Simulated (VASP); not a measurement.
# VASP 6.6.1 run: CaHCl

INCAR

```
TIME = 0.4
SIGMA = 0.1
LMAXMIX = 4
IBRION = -1
LASPH = .TRUE.
LCHARG = .FALSE.
NSW = 0
ISMEAR = -5
ENCUT = 520
EDIFF = 1E-7
LWAVE = .FALSE.
NBANDS = 27
NELM = 90
PREC = Accurate
GGA = PE
ISIF = 2
ALGO = Damped
LREAL = .FALSE.
```

KPOINTS

```
KPOINTS created by Atomic Simulation Environment
0
Gamma
6 6 4
0 0 0
```

POSCAR

```
Ca H  Cl
 1.0000000000000000
     3.7989685085070306   -0.0000000000000000    0.0000000000000000
    -0.0000000000000000    3.7989685085070306    0.0000000000000000
     0.0000000000000000    0.0000000000000000    6.8076488517665146
 Ca  H   Cl
   2   2   2
Cartesian
 -0.0000000000000000  1.8994842542535157  1.3176374680740361
  1.8994842542535157 -0.0000000000000000  5.4900113836924787
  0.0000000000000000 -0.0000000000000000 -0.0000000000000000
  1.8994842542535157  1.8994842542535157 -0.0000000000000000
 -0.0000000000000000  1.8994842542535157  4.4310756941202198
  1.8994842542535157 -0.0000000000000000  2.3765731576462952
```

The recommended PBE PAW datasets give the neutral cell 36 valence electrons.

Command

```
mpirun -np 1 vasp_std
```

OSZICAR

```
N       E                     dE             d eps       ncg     rms           ort
DAV:   1     0.414564664410E+03    0.41456E+03   -0.16968E+04   810   0.131E+03
DAV:   2     0.691778202958E+02   -0.34539E+03   -0.33631E+03   810   0.385E+02
DAV:   3    -0.544850516790E+01   -0.74626E+02   -0.72948E+02   810   0.157E+02
DAV:   4    -0.192144764748E+02   -0.13766E+02   -0.13573E+02   810   0.729E+01
DAV:   5    -0.229360416929E+02   -0.37216E+01   -0.36762E+01   810   0.301E+01
SDA:   6    -0.202758384264E+02    0.26602E+01   -0.34612E+01   810   0.865E+01   0.000E+00
DMP:   7    -0.223539925459E+02   -0.20782E+01   -0.83878E+00   810   0.139E+01   0.185E+01
DMP:   8    -0.228013116202E+02   -0.44732E+00   -0.36151E+00   810   0.852E+00   0.136E+00
DMP:   9    -0.230213952253E+02   -0.22008E+00   -0.14176E+00   810   0.286E+00   0.179E+00
DMP:  10    -0.231110134680E+02   -0.89618E-01   -0.86159E-01   810   0.183E+00   0.859E-01
...
DMP:  82    -0.232776502436E+02   -0.47901E-04   -0.47336E-04   810   0.729E-04   0.119E-03
DMP:  83    -0.232776975050E+02   -0.47261E-04   -0.46702E-04   810   0.719E-04   0.117E-03
DMP:  84    -0.232777441345E+02   -0.46629E-04   -0.46066E-04   810   0.709E-04   0.116E-03
DMP:  85    -0.232777901287E+02   -0.45994E-04   -0.45410E-04   810   0.699E-04   0.114E-03
DMP:  86    -0.232778354686E+02   -0.45340E-04   -0.44767E-04   810   0.689E-04   0.113E-03
DMP:  87    -0.232778801673E+02   -0.44699E-04   -0.44110E-04   810   0.679E-04   0.111E-03
DMP:  88    -0.232779242108E+02   -0.44043E-04   -0.43429E-04   810   0.668E-04   0.109E-03
DMP:  89    -0.232779675745E+02   -0.43364E-04   -0.42695E-04   810   0.656E-04   0.108E-03
DMP:  90    -0.232780102063E+02   -0.42632E-04   -0.41959E-04   810   0.645E-04   0.106E-03
   1 F= -.23278010E+02 E0= -.23278010E+02  d E =0.000000E+00
```

Standard output (part)

```
POSCAR found type information on POSCAR CaH Cl
 POSCAR found :  3 types and       6 ions
 LDA part: xc-table for (Slater+PW92), standard interpolation
 POSCAR, INCAR and KPOINTS ok, starting setup
 WAVECAR not read
 entering main loop
|     ALGO=A and IALGO=5X tend to fail with the tetrahedron method (e.g.      |
|     Bloechl's method, ISMEAR=-5, is not variational). Please switch to      |
|     IMSEAR=0-n, except for DOS calculations. For DOS calculations use       |
|     IALGO=53 after pre-converging with ISMEAR>=0.                           |
|     I HOPE YOU KNOW WHAT YOU ARE DOING!                                     |
 final diagonalization occupied
|     The electronic self-consistency was not achieved in the given           |
|     number of steps (NELM). The forces and other quantities evaluated       |
|     might not be reliable so examine the results carefully. If you find     |
|     spurious results, we suggest increasing NELM, if you were close to      |
|     convergence or switching to a different ALGO or adjusting the           |
|     density mixing parameters otherwise.                                    |
```

It didn't converge.

The run took about 3.4 min on one core of a shared host (Intel Xeon Platinum 8488C) and held 0.3 GiB at most.
